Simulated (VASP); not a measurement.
# HfV2 (Fd-3m) in VASP: notebook

Runs on HfV2. Level: PBEsol. Tasks: single point.

Program: VASP 6.6.1. These are calculated values, not measurements. Logs are shortened: lines on timing, memory, paths and dates and some standing lists are left out, and cuts for length are marked.

## Step 1: The cell of the first run

It takes space group Fd-3m (No. 227, cubic). The conventional cell has a = 7.221 Å, b = 7.221 Å, c = 7.221 Å, α = 90.00°, β = 90.00°, γ = 90.00°. Hf (site symmetry -43m) has 12 V at 2.99 Å and 4 Hf at 3.13 Å within 3.9 Å. V (site symmetry -3m) has 6 V at 2.55 Å and 6 Hf at 2.99 Å within 3.4 Å.

## Step 2: Single point, PBEsol, collinear spin, ferromagnetic start

The input, INCAR:

```
SYSTEM = HfV2
PREC     = Accurate       ! precision mode
ENCUT    = 520            ! plane-wave cutoff, eV
EDIFF    = 1E-6           ! SCF threshold, eV
ISMEAR   = -1             ! smearing method
SIGMA    = 0.05           ! smearing width, eV
LREAL    = .FALSE.        ! projectors in reciprocal space
LASPH    = .TRUE.         ! aspherical terms in the spheres
NELM     = 150            ! most SCF steps
ALGO     = Normal         ! electronic algorithm
ISIF     = 2              ! what is computed and relaxed
LWAVE    = .FALSE.        ! write WAVECAR
LCHARG   = .FALSE.        ! write CHGCAR
ISPIN    = 2              ! spin polarisation
MAGMOM   = 0 0 2 2 2 2    ! initial moments
LORBIT   = 11             ! projections on sites
LMAXMIX  = 4              ! l up to which the mixer works
GGA      = PS             ! functional
NBANDS   = 49             ! bands
```

The input, KPOINTS:

```
regular mesh
0
G
  6 6 6
  0 0 0
```

The input, POSCAR:

```
HfV2
1.0
    0.0000000000      3.6105329952      3.6105329952
    3.6105329952      0.0000000000      3.6105329952
    3.6105329952      3.6105329952      0.0000000000
Hf V
2 4
Direct
    0.7500000000      0.7500000000      0.7500000000
    0.5000000000      0.5000000000      0.5000000000
    0.1250000000      0.6250000000      0.1250000000
    0.1250000000      0.1250000000      0.6250000000
    0.6250000000      0.1250000000      0.1250000000
    0.1250000000      0.1250000000      0.1250000000
```

Potentials or basis: VASP PAW PBE potentials, release 64 (Hf_pv, V_sv).

Run with:

```console
cat potpaw_PBE.64/Hf_pv/POTCAR potpaw_PBE.64/V_sv/POTCAR > POTCAR
mpirun -np 1 vasp_std > vasp.out
```

OUTCAR:

```text
SYSTEM = HfV2
   PREC = Accurate
   ENCUT = 520
   EDIFF = 1E-6
   ISMEAR = -1
   LREAL = .FALSE.
   LASPH = .TRUE.
   NELM = 150
   ISIF = 2
   ISPIN = 2
   LORBIT = 11
   GGA = PS

 ion  position               nearest neighbor table
   1  0.750  0.750  0.750-   3 2.99   4 2.99   5 2.99   3 2.99   5 2.99   6 2.99   4 2.99   5 2.99
                             6 2.99   3 2.99   4 2.99   6 2.99   2 3.13   2 3.13   2 3.13   2 3.13
   2  0.500  0.500  0.500-   3 2.99   4 2.99   6 2.99   4 2.99   5 2.99   6 2.99   3 2.99   5 2.99
                             6 2.99   3 2.99   4 2.99   5 2.99   1 3.13   1 3.13   1 3.13   1 3.13
   3  0.125  0.625  0.125-   6 2.55   4 2.55   4 2.55   5 2.55   6 2.55   5 2.55   1 2.99   1 2.99
                             2 2.99   1 2.99   2 2.99   2 2.99
   4  0.125  0.125  0.625-   6 2.55   3 2.55   5 2.55   6 2.55   3 2.55   5 2.55   1 2.99   2 2.99
                             2 2.99   1 2.99   2 2.99   1 2.99
   5  0.625  0.125  0.125-   6 2.55   4 2.55   3 2.55   3 2.55   4 2.55   6 2.55   1 2.99   2 2.99
                             1 2.99   2 2.99   1 2.99   2 2.99
   6  0.125  0.125  0.125-   3 2.55   4 2.55   5 2.55   4 2.55   3 2.55   5 2.55   2 2.99   1 2.99
                             2 2.99   1 2.99   2 2.99   1 2.99

  LATTYP: Found a face centered cubic cell.
 ALAT       =     7.2210659904

  Lattice vectors:

 A1 = (   0.0000000000,   3.6105329952,   3.6105329952)
 A2 = (   3.6105329952,   0.0000000000,   3.6105329952)
 A3 = (   3.6105329952,   3.6105329952,   0.0000000000)

Analysis of symmetry for initial positions (statically):
=====================================================================
 Subroutine PRICEL returns:
 Original cell was already a primitive cell.

 Routine SETGRP: Setting up the symmetry group for a
 face centered cubic supercell.

 Subroutine GETGRP returns: Found 48 space group operations
 (whereof 24 operations were pure point group operations)
 out of a pool of 48 trial point group operations.

The static configuration has the point symmetry T_d .
 The point group associated with its full space group is O_h .

Analysis of symmetry for dynamics (positions and initial velocities):
=====================================================================
 Subroutine PRICEL returns:
 Original cell was already a primitive cell.

 Routine SETGRP: Setting up the symmetry group for a
 face centered cubic supercell.

 Subroutine GETGRP returns: Found 48 space group operations
 (whereof 24 operations were pure point group operations)
 out of a pool of 48 trial point group operations.

The dynamic configuration has the point symmetry T_d .
 The point group associated with its full space group is O_h .

Analysis of structural, dynamic, and magnetic symmetry:
[... 153 lines left out ...]
  ext. energy  EPLUGINS =         0.00000000
  ---------------------------------------------------
  free energy    TOTEN  =       -59.40786823 eV

  energy without entropy =      -59.29491219  energy(sigma->0) =      -59.35139021

 E-fermi :   7.4531     XC(G=0): -12.5472

 val. band max:        7.4387296617   @ k =  -0.1667   0.1667   0.0000
 cond. band min:       7.4601582106   @ k =   0.5000   0.3333   0.0000
 fundamental gap:      0.0214285490
 Fermi energy:         7.4531136200

 spin component 1

 k-point     1 :       0.0000    0.0000    0.0000
  band No.  band energies     occupation
      1     -55.7308      1.00000
      2     -55.5226      1.00000
      3     -55.5226      1.00000
      4     -55.5226      1.00000
      5     -30.3310      1.00000
      6     -29.8684      1.00000
[... 805 lines left out ...]
     47      10.8546      0.00000
     48      10.8546      0.00000
 Fermi energy:         7.4531136200

 spin component 2

 k-point     1 :       0.0000    0.0000    0.0000
  band No.  band energies     occupation
      1     -55.7298      1.00000
      2     -55.5216      1.00000
      3     -55.5216      1.00000
      4     -55.5216      1.00000
      5     -30.3301      1.00000
      6     -29.8675      1.00000
[... 805 lines left out ...]
     47      10.8552      0.00000
     48      10.8552      0.00000
 [bands above 48 left out]

------------------------ aborting loop because EDIFF is reached ----------------------------------------

  FORCE on cell =-STRESS in cart. coord.  units (eV):
  Direction    XX          YY          ZZ          XY          YZ          ZX
  --------------------------------------------------------------------------------------
  -------------------------------------------------------------------------------------
  Total       -0.0780291     -0.0780291     -0.0780291      0.0000000      0.0000000     -0.0000000
  in kB       -1.3280764     -1.3280764     -1.3280764      0.0000000      0.0000000     -0.0000000
  external PRESSURE =      -1.3280764 kB  Pullay stress =       0.0000000 kB

 VOLUME and BASIS-vectors are now :
 -----------------------------------------------------------------------------
  energy-cutoff  :      520.00
  volume of cell :       94.13
      direct lattice vectors                 reciprocal lattice vectors
     0.000000000  3.610532995  3.610532995    -0.138483709  0.138483709  0.138483709
     3.610532995  0.000000000  3.610532995     0.138483709 -0.138483709  0.138483709
     3.610532995  3.610532995  0.000000000     0.138483709  0.138483709 -0.138483709

 POSITION                                       TOTAL-FORCE (eV/Angst)
 -----------------------------------------------------------------------------------
      5.41580      5.41580      5.41580         0.000000     -0.000000     -0.000000
      3.61053      3.61053      3.61053        -0.000000      0.000000      0.000000
      2.70790      0.90263      2.70790         0.000000      0.000000      0.000000
      2.70790      2.70790      0.90263         0.000000      0.000000      0.000000
      0.90263      2.70790      2.70790         0.000000      0.000000      0.000000
      0.90263      0.90263      0.90263         0.000000      0.000000      0.000000
 -----------------------------------------------------------------------------------
    total drift:                                0.000000     -0.000000      0.000000

  FREE ENERGIE OF THE ION-ELECTRON SYSTEM (eV)
  ---------------------------------------------------
  free  energy   TOTEN  =       -59.4078682318 eV

  energy  without entropy=      -59.2949121918  energy(sigma->0) =      -59.35139021

 total charge

# of ion       s       p       d       tot
------------------------------------------
    1        0.389   6.454   1.635   8.478
    2        0.389   6.454   1.635   8.478
    3        2.367   6.202   3.156  11.725
    4        2.367   6.202   3.156  11.725
    5        2.367   6.202   3.156  11.725
    6        2.367   6.202   3.156  11.725
--------------------------------------------------
tot         10.244  37.717  15.896  63.857

 magnetization (x)

# of ion       s       p       d       tot
------------------------------------------
    1       -0.000   0.000   0.000   0.000
    2       -0.000   0.000   0.000   0.000
    3        0.000   0.000   0.001   0.001
    4        0.000   0.000   0.001   0.001
    5        0.000   0.000   0.001   0.001
    6        0.000   0.000   0.001   0.001
--------------------------------------------------
tot          0.000   0.001   0.004   0.005
```

OSZICAR:

```text
N       E                     dE             d eps       ncg     rms          rms(c)
DAV:   1     0.927863265048E+03    0.92786E+03   -0.41315E+04  3160   0.162E+03
DAV:   2    -0.140829481579E+02   -0.94195E+03   -0.91839E+03  3144   0.534E+02
DAV:   3    -0.626668284224E+02   -0.48584E+02   -0.45758E+02  4071   0.123E+02
[... 12 lines left out ...]
DAV:  16    -0.594077997078E+02   -0.26230E-04   -0.13948E-05  3352   0.107E-02    0.600E-02
DAV:  17    -0.594078396184E+02   -0.39911E-04   -0.42593E-05  3421   0.155E-02    0.568E-02
DAV:  18    -0.594078599825E+02   -0.20364E-04   -0.31428E-05  3429   0.151E-02    0.284E-02
DAV:  19    -0.594078680509E+02   -0.80684E-05   -0.18274E-05  3359   0.123E-02    0.496E-03
DAV:  20    -0.594078682318E+02   -0.18087E-06   -0.71042E-07  1875   0.492E-03
   1 F= -.59407868E+02 E0= -.59351390E+02  d E =-.112956E+00  mag=     0.0022
```

stdout:

```text
POSCAR found type information on POSCAR HfV
 POSCAR found :  2 types and       6 ions
 scaLAPACK will be used
 -----------------------------------------------------------------------------
|                                                                             |
|                                                                             |
|     You enforced a specific xc type in the INCAR file but a different       |
|     I HOPE YOU KNOW WHAT YOU ARE DOING!                                     |
|                                                                             |
 -----------------------------------------------------------------------------

 LDA part: xc-table for (Slater+PW92), standard interpolation
 POSCAR, INCAR and KPOINTS ok, starting setup
 FFT: planning ... GRIDC
 FFT: planning ... GRID_SOFT
 FFT: planning ... GRID
 WAVECAR not read
 entering main loop
```

Wall time 4.5 min (1 thread of Intel Xeon Platinum 8259CL at 2.50GHz (Skylake/Cascade Lake), shared host); peak memory 0.34 GiB.

What came out:

```yaml
Free_energy: -59.4079 eV
Pressure: -0.1 GPa
Band_gap_on_the_k_mesh: zero (filled and empty bands overlap)
Net_moment: 0.01 μB per cell
Valence_electrons_inside_the_program's_atomic_spheres: Hf 8.48; V 11.72
```

Levels at points of the mesh, in eV from the Fermi level:
Spin up:
```tsv
k point	band 34	band 35	band 36	band 37	band 38	band 39
(0.00, 0.00, 0.00)	-0.35	0.51	0.51	0.51	1.71	1.71
(0.50, 0.00, 0.00)	-0.30	-0.30	0.04	0.06	0.06	2.10
(0.50, 0.50, 0.00)	-0.39	-0.38	-0.38	-0.06	-0.06	0.63
```
Spin down:
```tsv
k point	band 32	band 33	band 34	band 35	band 36	band 37	band 38	band 39	band 40	band 41
(0.00, 0.00, 0.00)	-0.69	-0.35	-0.35	0.51	0.51	0.51	1.71	1.71	1.71	2.10
(0.50, 0.00, 0.00)	-0.50	-0.32	-0.30	-0.30	0.04	0.06	0.06	2.10	2.10	2.17
(0.50, 0.50, 0.00)	-0.85	-0.39	-0.39	-0.38	-0.38	-0.06	-0.06	0.63	0.63	2.10
```

Caveat: the PAW data sets were made with another functional, which shifts forces and pressure a little; spin-orbit coupling is left out, which moves the levels of the heavy elements.

## Step 3: Single point, PBEsol, collinear spin, ferromagnetic start

This run uses another cell than the first one, of 16.97 Å³/atom.

The input, INCAR:

```
PREC = Accurate ; ENCUT = 520
EDIFF = 1E-7 ; ISMEAR = -1
SIGMA = 0.05 ; LREAL = F
LASPH = T ; NELM = 150
ALGO = Normal ; ISIF = 2
LWAVE = F ; LCHARG = F
ISPIN = 2 ; MAGMOM = 0 0 2 2 2 2
LORBIT = 11 ; LMAXMIX = 4
GGA = PS ; NBANDS = 49
```

The input, KPOINTS:

```
regular mesh
0
Gamma
  6 6 6
```

Changes to POSCAR since step 2:

```diff
@@ -2,5 +2,5 @@
 1.0
-    0.0000000000      3.6105329952      3.6105329952
-    3.6105329952      0.0000000000      3.6105329952
-    3.6105329952      3.6105329952      0.0000000000
+    0.0000000000      3.7060000000      3.7060000000
+    3.7060000000      0.0000000000      3.7060000000
+    3.7060000000      3.7060000000      0.0000000000
 Hf V
```

Potentials or basis: VASP PAW PBE potentials, release 64 (Hf_pv, V_sv).

Run with:

```console
cat potpaw_PBE.64/Hf_pv/POTCAR potpaw_PBE.64/V_sv/POTCAR > POTCAR
mpirun -np 1 vasp_std > vasp.out
```

OUTCAR:

```text
PREC = Accurate
   ENCUT = 520
   EDIFF = 1E-7
   ISMEAR = -1
   LREAL = F
   LASPH = T
   NELM = 150
   ISIF = 2
   ISPIN = 2
   LORBIT = 11
   GGA = PS

 ion  position               nearest neighbor table
   1  0.750  0.750  0.750-   3 3.07   4 3.07   5 3.07   3 3.07   5 3.07   6 3.07   4 3.07   5 3.07
                             6 3.07   3 3.07   4 3.07   6 3.07   2 3.21   2 3.21   2 3.21   2 3.21
   2  0.500  0.500  0.500-   3 3.07   4 3.07   6 3.07   4 3.07   5 3.07   6 3.07   3 3.07   5 3.07
                             6 3.07   3 3.07   4 3.07   5 3.07   1 3.21   1 3.21   1 3.21   1 3.21
   3  0.125  0.625  0.125-   6 2.62   4 2.62   4 2.62   5 2.62   6 2.62   5 2.62   1 3.07   1 3.07
                             2 3.07   1 3.07   2 3.07   2 3.07
   4  0.125  0.125  0.625-   6 2.62   3 2.62   5 2.62   6 2.62   3 2.62   5 2.62   1 3.07   2 3.07
                             2 3.07   1 3.07   2 3.07   1 3.07
   5  0.625  0.125  0.125-   6 2.62   4 2.62   3 2.62   3 2.62   4 2.62   6 2.62   1 3.07   2 3.07
                             1 3.07   2 3.07   1 3.07   2 3.07
[... 1871 lines left out ...]
      0.92650      2.77950      2.77950         0.000000     -0.000000      0.000000
      0.92650      0.92650      0.92650         0.000000     -0.000000     -0.000000
 -----------------------------------------------------------------------------------
    total drift:                                0.000000      0.000000      0.000000

  FREE ENERGIE OF THE ION-ELECTRON SYSTEM (eV)
  ---------------------------------------------------
  free  energy   TOTEN  =       -59.1384844978 eV

  energy  without entropy=      -59.0103306972  energy(sigma->0) =      -59.07440760

 total charge

# of ion       s       p       d       tot
------------------------------------------
    1        0.368   6.422   1.521   8.312
    2        0.368   6.422   1.521   8.312
    3        2.344   6.182   3.068  11.594
    4        2.344   6.182   3.068  11.594
    5        2.344   6.182   3.068  11.594
    6        2.344   6.182   3.068  11.594
--------------------------------------------------
tot         10.112  37.574  15.315  63.000

 magnetization (x)

# of ion       s       p       d       tot
------------------------------------------
    1       -0.000   0.037   0.041   0.078
    2       -0.000   0.037   0.041   0.078
    3        0.003   0.020   0.177   0.200
    4        0.003   0.020   0.177   0.200
    5        0.003   0.020   0.177   0.200
    6        0.003   0.020   0.177   0.200
--------------------------------------------------
tot          0.012   0.154   0.790   0.955
```

OSZICAR:

```text
N       E                     dE             d eps       ncg     rms          rms(c)
DAV:   1     0.921272886026E+03    0.92127E+03   -0.41399E+04  3144   0.160E+03
DAV:   2    -0.151208445022E+02   -0.93639E+03   -0.91357E+03  3154   0.528E+02
DAV:   3    -0.632608733448E+02   -0.48140E+02   -0.45275E+02  4106   0.121E+02
[... 14 lines left out ...]
DAV:  18    -0.591384327305E+02   -0.28153E-04   -0.17206E-05  4270   0.115E-02    0.459E-02
DAV:  19    -0.591384681566E+02   -0.35426E-04   -0.41151E-05  4043   0.184E-02    0.265E-02
DAV:  20    -0.591384840310E+02   -0.15874E-04   -0.67041E-05  3992   0.237E-02    0.435E-03
DAV:  21    -0.591384844807E+02   -0.44970E-06   -0.17584E-06  3056   0.714E-03    0.409E-03
DAV:  22    -0.591384844978E+02   -0.17155E-07   -0.21385E-07  2809   0.194E-03
   1 F= -.59138484E+02 E0= -.59074408E+02  d E =-.128154E+00  mag=     1.2758
```

stdout:

```text
POSCAR found type information on POSCAR HfV
 POSCAR found :  2 types and       6 ions
 scaLAPACK will be used
 -----------------------------------------------------------------------------
|                                                                             |
|                                                                             |
|     You enforced a specific xc type in the INCAR file but a different       |
|     I HOPE YOU KNOW WHAT YOU ARE DOING!                                     |
|                                                                             |
 -----------------------------------------------------------------------------

 LDA part: xc-table for (Slater+PW92), standard interpolation
 POSCAR, INCAR and KPOINTS ok, starting setup
 FFT: planning ... GRIDC
 FFT: planning ... GRID_SOFT
 FFT: planning ... GRID
 WAVECAR not read
 entering main loop
```

Wall time 4.7 min (1 thread of Intel Xeon Platinum 8259CL at 2.50GHz (Skylake/Cascade Lake), shared host); peak memory 0.35 GiB.

Results:

| Property | Result |
| --- | --- |
| Free energy | -59.1385 eV |
| Pressure | -10.4 GPa |
| Net moment | 1.28 μB per cell |
| Site moments | Hf +0.08; V +0.20 μB |
| Valence electrons inside the program's atomic spheres | Hf 8.31; V 11.59 |

Caveat: the cell stands under tension; the PAW data sets were made with another functional, which shifts forces and pressure a little; spin-orbit coupling is left out, which moves the levels of the heavy elements.
